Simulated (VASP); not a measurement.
# AlN (P6_3mc) in VASP: single point with HSE06

Aim: the single point of AlN with HSE06.

Everything below comes from runs of VASP 6.6.1. Logs are shortened: lines on timing, memory, paths and dates and some standing lists are left out, and cuts for length are marked.

**Measured values to compare with.**

“Self-assembly of well-separated AlN nanowires directly on sputtered metallic TiN films”, 2019, arxiv:1910.07391 quotes, for a bulk crystal of AlN at 10 K: band gap 6.034 eV (an exciton energy, a little under the gap).

The runs below are set against these values where they give the same quantity.

## (1) The cell of the first run

Symmetry: P6_3mc, No. 186, hexagonal system. The conventional cell has a = 3.105 Å, b = 3.105 Å, c = 4.974 Å, α = 90.00°, β = 90.00°, γ = 120.00°. Within 2.5 Å of Al (site symmetry 3m) lie 4 N at 1.89 to 1.90 Å. Within 2.5 Å of N (site symmetry 3m) lie 4 Al at 1.89 to 1.90 Å.

## (2) Single point, HSE06

Contents of POSCAR:

```
AlN
1.0
    3.1045970291      0.0000000000      0.0000000000
   -1.5522985145      2.6886598957      0.0000000000
    0.0000000000      0.0000000000      4.9736518311
Al N
2 2
Direct
    0.3333333333      0.6666666667     -0.0008480392
    0.6666666667      0.3333333333      0.4991519608
    0.3333333333      0.6666666667      0.3808480392
    0.6666666667      0.3333333333      0.8808480392
```

Contents of INCAR.step1:

```
SYSTEM = AlN
  PREC = Accurate
  ENCUT = 520
  EDIFF = 1E-5
  ISMEAR = 0
  SIGMA = 0.01
  LREAL = .FALSE.
  LASPH = .TRUE.
  NELM = 100
  ALGO = Normal
  ISIF = 2
  LWAVE = .TRUE.
  LCHARG = .FALSE.
  GGA = PE
  NBANDS = 16
  LUSENCCL = .FALSE.
```

Contents of INCAR.step2:

```
SYSTEM = AlN
  PREC = Accurate
  ENCUT = 520
  EDIFF = 1E-6
  ISMEAR = 0
  SIGMA = 0.01
  LREAL = .FALSE.
  LASPH = .TRUE.
  NELM = 100
  ALGO = Normal
  ISIF = 2
  LWAVE = .FALSE.
  LCHARG = .FALSE.
  GGA = PE
  LHFCALC = .TRUE.
  HFSCREEN = 0.2079
  PRECFOCK = Normal
  ISTART = 1
  NBANDS = 16
  LUSENCCL = .FALSE.
```

Contents of KPOINTS:

```
Automatic mesh
0
G
  6 6 4
  0 0 0
```

Potentials or basis: VASP PAW PBE potentials, release 64 (Al, N).

Launch:

```
$ cat potpaw_PBE.64/Al/POTCAR potpaw_PBE.64/N/POTCAR > POTCAR
$ cp INCAR.step1 INCAR
$ mpirun -np 1 vasp_std > vasp.out
$ cp INCAR.step2 INCAR
$ mpirun -np 1 vasp_std > vasp.out
```

OUTCAR:

```text
SYSTEM = AlN
   PREC = Accurate
   ENCUT = 520
   EDIFF = 1E-6
   ISMEAR = 0
   LREAL = .FALSE.
   LASPH = .TRUE.
   NELM = 100
   ISIF = 2
   GGA = PE
   LHFCALC = .TRUE.
   HFSCREEN = 0.2079
   PRECFOCK = Normal
   ISTART = 1

 ion  position               nearest neighbor table
   1  0.333  0.667  0.999-   4 1.89   4 1.89   4 1.89   3 1.90   2 3.07   2 3.07   2 3.07   2 3.07
                             2 3.07   2 3.07
   2  0.667  0.333  0.499-   3 1.89   3 1.89   3 1.89   4 1.90   1 3.07   1 3.07   1 3.07   1 3.07
                             1 3.07   1 3.07
   3  0.333  0.667  0.381-   2 1.89   2 1.89   2 1.89   1 1.90
   4  0.667  0.333  0.881-   1 1.89   1 1.89   1 1.89   2 1.90

  LATTYP: Found a hexagonal cell.
 ALAT       =     3.1045970291
 C/A-ratio  =     1.6020281487

  Lattice vectors:

 A1 = (   3.1045970291,   0.0000000000,   0.0000000000)
 A2 = (  -1.5522985145,   2.6886598957,   0.0000000000)
 A3 = (   0.0000000000,   0.0000000000,   4.9736518311)

Analysis of symmetry for initial positions (statically):
=====================================================================
 Subroutine PRICEL returns:
 Original cell was already a primitive cell.

 Routine SETGRP: Setting up the symmetry group for a
 hexagonal supercell.

 Subroutine GETGRP returns: Found 12 space group operations
 (whereof  6 operations were pure point group operations)
 out of a pool of 24 trial point group operations.

The static configuration has the point symmetry C_3v.
 The point group associated with its full space group is C_6v.

Analysis of symmetry for dynamics (positions and initial velocities):
=====================================================================
 Subroutine PRICEL returns:
 Original cell was already a primitive cell.

 Routine SETGRP: Setting up the symmetry group for a
 hexagonal supercell.

 Subroutine GETGRP returns: Found 12 space group operations
 (whereof  6 operations were pure point group operations)
 out of a pool of 24 trial point group operations.

The dynamic configuration has the point symmetry C_3v.
 The point group associated with its full space group is C_6v.

 Subroutine INISYM returns: Found 12 space group operations
 (whereof  6 operations are pure point group operations),
 and found     1 'primitive' translations

----------------------------------------------------------------------------------------

                                     Primitive cell

  volume of cell :      41.5161

  direct lattice vectors                    reciprocal lattice vectors
     3.104597029  0.000000000  0.000000000     0.322102995  0.185966251 -0.000000000
    -1.552298514  2.688659896  0.000000000     0.000000000  0.371932501  0.000000000
     0.000000000  0.000000000  4.973651831     0.000000000 -0.000000000  0.201059510

  length of vectors
     3.104597029  3.104597029  4.973651831     0.371932501  0.371932501  0.201059510

  position of ions in fractional coordinates (direct lattice)
     0.333333333  0.666666667  0.999151961
     0.666666667  0.333333333  0.499151961
     0.333333333  0.666666667  0.380848039
     0.666666667  0.333333333  0.880848039

  ion indices of the primitive-cell ions
   primitive index   ion index
                 1           1
                 2           2
                 3           3
                 4           4

----------------------------------------------------------------------------------------

 KPOINTS: Automatic mesh

Automatic generation of k-mesh.
 Grid dimensions read from file:
 generate k-points for:    6    6    4

 Generating k-lattice:

  Cartesian coordinates                     Fractional coordinates (reciprocal lattice)
     0.053683832  0.030994375 -0.000000000     0.166666667  0.000000000  0.000000000
     0.000000000  0.061988750  0.000000000     0.000000000  0.166666667  0.000000000
     0.000000000 -0.000000000  0.050264877     0.000000000  0.000000000  0.250000000

  Length of vectors
     0.061988750  0.061988750  0.050264877

  Shift w.r.t. Gamma in fractional coordinates (k-lattice)
     0.000000000  0.000000000  0.000000000

 Subroutine IBZKPT returns following result:
 ===========================================

 Found     21 irreducible k-points:

 Following reciprocal coordinates:
            Coordinates               Weight
  0.000000  0.000000  0.000000      1.000000
  0.166667  0.000000  0.000000      6.000000
  0.333333  0.000000  0.000000      6.000000
  0.500000  0.000000  0.000000      3.000000
  0.166667  0.166667  0.000000      6.000000
  0.333333  0.166667  0.000000     12.000000
[... 13 lines left out ...]
  0.333333  0.166667  0.500000     12.000000
  0.333333  0.333333  0.500000      2.000000
   k-points           NKPTS =     21   k-points in BZ     NKDIM =    144   number of bands    NBANDS=     16
   number of dos      NEDOS =    301   number of ions     NIONS =      4
   total plane-waves  NPLWV =  23040
   dimension x,y,z NGX =    24 NGY =   24 NGZ =   40
   dimension x,y,z NGXF=    48 NGYF=   48 NGZF=   80
   ions per type =               2   2
   NGX,Y,Z   is equivalent  to a cutoff of  12.85, 12.85, 13.37 a.u.
   NGXF,Y,Z  is equivalent  to a cutoff of  25.70, 25.70, 26.74 a.u.
 SYSTEM =  AlN
   PREC   = accura    normal or accurate (medium, high low for compatibility)
   ISTART =      1    job   : 0-new  1-cont  2-samecut
   ICHARG =      0    charge: 1-file 2-atom 10-const
   ISPIN  =      1    spin polarized calculation?
   LNONCOLLINEAR =      F non collinear calculations
   LSORBIT =      F    spin-orbit coupling
   LASPH  =      T    aspherical Exc in radial PAW
   ENCUT  =  520.0 eV  38.22 Ry    6.18 a.u.   5.77  5.77  9.25*2*pi/ulx,y,z
   NELM   =    100;   NELMIN=  2; NELMDL=  0     # of ELM steps
   EDIFF  = 0.1E-05   stopping-criterion for ELM
   LREAL  =      F    real-space projection
   EDIFFG = 0.1E-04   stopping-criterion for IOM
   NSW    =      0    number of steps for IOM
   IBRION =     -1    ionic relax: 0-MD 1-quasi-New 2-CG
   NFREE  =      0    steps in history (QN), initial steepest desc. (CG)
   ISIF   =      2    stress and relaxation
   ISYM   =      3    0-nonsym 1-usesym 2-fastsym
   POTIM  = 0.5000    time-step for ionic-motion
   TEBEG  =    0.0;   TEEND  =   0.0 temperature during run
   PSTRESS=    0.0 pullay stress
   NELECT =      16.0000    total number of electrons
   NUPDOWN=      -1.0000    fix difference up-down
   EMIN   =  10.00;   EMAX   =-10.00  energy-range for DOS
   EFERMI =   0.00;   METHOD = LEGACY
   ISMEAR =     0;   SIGMA  =   0.01  broadening in eV -4-tet -1-fermi 0-gaus
   EFERMI_NEDOS =   21; number of points for ismear=-14 and -15
   IALGO  =     38    algorithm
   IMIX   =      1    mixing-type and parameters
     AMIX     =   0.40;   BMIX     =  1.00
     AMIX_MAG =   1.60;   BMIX_MAG =  1.00
  volume/ion in A,a.u.               =      10.38        70.04
  Fermi-wavevector in a.u.,A,eV,Ry     =   1.191359  2.251342 19.311243  1.419336
  Thomas-Fermi vector in A             =   2.327422
   LORBIT       =      0    0 simple, 1 ext, 2 COOP (PROOUT), +10 PAW based schemes
   GGA     = PE    functional components
   LHFCALC =     T    Hartree Fock is set to
   PRECFOCK=normal    Normal, Fast or Accurate (Low or Medium for compatibility)
   ENCUT4O =  -1.0   cutoff for four orbital integrals eV
   NKREDX  =     1    reduce k-point grid by
   NKREDY  =     1    reduce k-point grid by
   NKREDZ  =     1    reduce k-point grid by
   AEXX    =    0.2500 exact exchange contribution
   HFSCREEN=    0.2079 screening length (either q_TF or 0.3 A-1)
   HFSCREENC=   0.2079 screening length for correlation (either q_TF or 0.3 A-1)
   ENCUTFOCK=  -1.0 apply spherical cutoff to Coloumb kernel
   IVDW    =     0    specifies the selected vdW correction
   LEPSILON=     F    determine dielectric tensor
   LRPA    =     F    only Hartree local field effects (RPA)
 non-spin polarized calculation
 Gauss-broadening in eV      SIGMA  =   0.01
  energy-cutoff  :      520.00
  volume of cell :       41.52
 maximum number of plane-waves:      1132
 NGX is ok and might be reduce to    24
  NGX = 18; NGY = 18; NGZ = 28

 number of electron      15.9999996 magnetization

 Free energy of the ion-electron system (eV)
  ---------------------------------------------------
  ext. energy  EPLUGINS =         0.00000000
  ---------------------------------------------------
  free energy    TOTEN  =       -34.89498463 eV

  energy without entropy =      -34.89498463  energy(sigma->0) =      -34.89498463

 E-fermi :   5.3561     XC(G=0):  -9.0162

 val. band max:        5.3014864626   @ k =   0.0000   0.0000   0.0000
 cond. band min:      10.9143439091   @ k =   0.0000   0.0000   0.0000
 fundamental gap:      5.6128574465
 Fermi energy:         5.3560951308

 k-point     1 :       0.0000    0.0000    0.0000
  band No.  band energies     occupation
      1     -11.4392      2.00000
      2      -9.1336      2.00000
      3      -1.2344      2.00000
      4       4.3422      2.00000
      5       4.3422      2.00000
      6       5.0665      2.00000
[... 8 lines left out ...]
     15      20.2453      0.00000
     16      20.2453      0.00000

 k-point     2 :       0.1667    0.0000    0.0000
  band No.  band energies     occupation
      1     -11.0648      2.00000
      2      -8.9306      2.00000
      3      -0.7766      2.00000
      4       2.8247      2.00000
      5       3.7029      2.00000
      6       3.9136      2.00000
[... 8 lines left out ...]
     15      19.4965      0.00000
     16      19.8350      0.00000

 k-point     3 :       0.3333    0.0000    0.0000
  band No.  band energies     occupation
      1     -10.1000      2.00000
      2      -8.5709      2.00000
      3       0.3997      2.00000
      4       0.4843      2.00000
      5       1.6872      2.00000
      6       3.2640      2.00000
[... 8 lines left out ...]
     15      19.2692      0.00000
     16      21.6773      0.00000
[... 305 lines left out ...]
 k-point    20 :       0.3333    0.1667    0.5000
  band No.  band energies     occupation
      1      -8.9436      2.00000
      2      -8.9436      2.00000
      3      -0.3175      2.00000
      4      -0.3175      2.00000
      5       2.4415      2.00000
      6       2.4415      2.00000
[... 8 lines left out ...]
     15      20.6495      0.00000
     16      20.6495      0.00000

 k-point    21 :       0.3333    0.3333    0.5000
  band No.  band energies     occupation
      1      -8.7024      2.00000
      2      -8.7024      2.00000
      3       0.0290      2.00000
      4       0.0290      2.00000
      5       1.1049      2.00000
      6       1.1049      2.00000
[... 8 lines left out ...]
     15      20.8578      0.00000
     16      20.8578      0.00000

------------------------ aborting loop because EDIFF is reached ----------------------------------------

  FORCE on cell =-STRESS in cart. coord.  units (eV):
  Direction    XX          YY          ZZ          XY          YZ          ZX
  --------------------------------------------------------------------------------------
  -------------------------------------------------------------------------------------
  Total       -0.0683257     -0.0683257     -0.0997168     -0.0000000      0.0000000      0.0000000
  in kB       -2.6368075     -2.6368075     -3.8482413     -0.0000000      0.0000000      0.0000000
  external PRESSURE =      -3.0406188 kB  Pullay stress =       0.0000000 kB

 VOLUME and BASIS-vectors are now :
 -----------------------------------------------------------------------------
  energy-cutoff  :      520.00
  volume of cell :       41.52
      direct lattice vectors                 reciprocal lattice vectors
     3.104597029  0.000000000  0.000000000     0.322102995  0.185966251 -0.000000000
    -1.552298514  2.688659896  0.000000000     0.000000000  0.371932501  0.000000000
     0.000000000  0.000000000  4.973651831     0.000000000 -0.000000000  0.201059510

 POSITION                                       TOTAL-FORCE (eV/Angst)
 -----------------------------------------------------------------------------------
     -0.00000      1.79244      4.96943        -0.000000      0.000000     -0.005440
      1.55230      0.89622      2.48261        -0.000000      0.000000     -0.005440
     -0.00000      1.79244      1.89421         0.000000      0.000000      0.005440
      1.55230      0.89622      4.38103        -0.000000     -0.000000      0.005440
 -----------------------------------------------------------------------------------
    total drift:                                0.000000     -0.000001     -0.000511

  FREE ENERGIE OF THE ION-ELECTRON SYSTEM (eV)
  ---------------------------------------------------
  free  energy   TOTEN  =       -34.8949846345 eV

  energy  without entropy=      -34.8949846345  energy(sigma->0) =      -34.89498463
```

Run time: 39 min. Hardware: 1 × NVIDIA H100 80GB with 1 thread of Intel Xeon Platinum 8481C at 2.70GHz (Sapphire Rapids), shared host; peak memory 1.2 GiB.

What came out:

```yaml
Free_energy: -34.8950 eV
Pressure: -0.3 GPa
Largest_force: 0.005 eV/Å
Band_gap_on_the_k_mesh: 5.61 eV
```

Forces on the atoms (eV/Å):
```
Al   0.000  0.000 -0.005
Al   0.000  0.000 -0.005
N    0.000  0.000  0.005
N    0.000  0.000  0.005
```

Levels at points of the mesh, in eV from the valence-band top:
| k point | band 4 | band 5 | band 6 | band 7 | band 8 | band 9 | band 10 | band 11 | band 12 | band 13 |
| --- | --- | --- | --- | --- | --- | --- | --- | --- | --- | --- |
| (0.00, 0.00, 0.00) | -0.96 | -0.96 | -0.24 | -0.24 | 0.00 | 5.61 | 8.18 | 12.51 | 12.81 | 12.81 |
| (0.50, 0.00, 0.00) | -4.55 | -3.65 | -2.31 | -1.90 | -0.77 | 7.18 | 7.20 | 9.77 | 12.11 | 12.54 |
| (0.00, 0.00, 0.50) | -3.60 | -0.61 | -0.61 | -0.61 | -0.61 | 8.00 | 8.00 | 12.04 | 12.04 | 13.14 |
| (0.50, 0.00, 0.50) | -6.11 | -1.62 | -1.62 | -1.49 | -1.49 | 6.67 | 6.67 | 10.82 | 10.82 | 13.83 |

Caveat: the PAW data sets were made with another functional, which shifts forces and pressure a little.

## (3) Against experiment

Step 2. Measured gap of AlN: 6.034 eV (an exciton energy, a little under the gap; 10 K; quoted in “Self-assembly of well-separated AlN nanowires directly on sputtered metallic TiN films”, 2019, arxiv:1910.07391). This calculation gives 5.61 eV (-0.42 eV). 2 values of this kind are on record (6.034 to 6.0343 eV); this one was drawn at random. The value is that of HSE06, without temperature or zero-point motion.
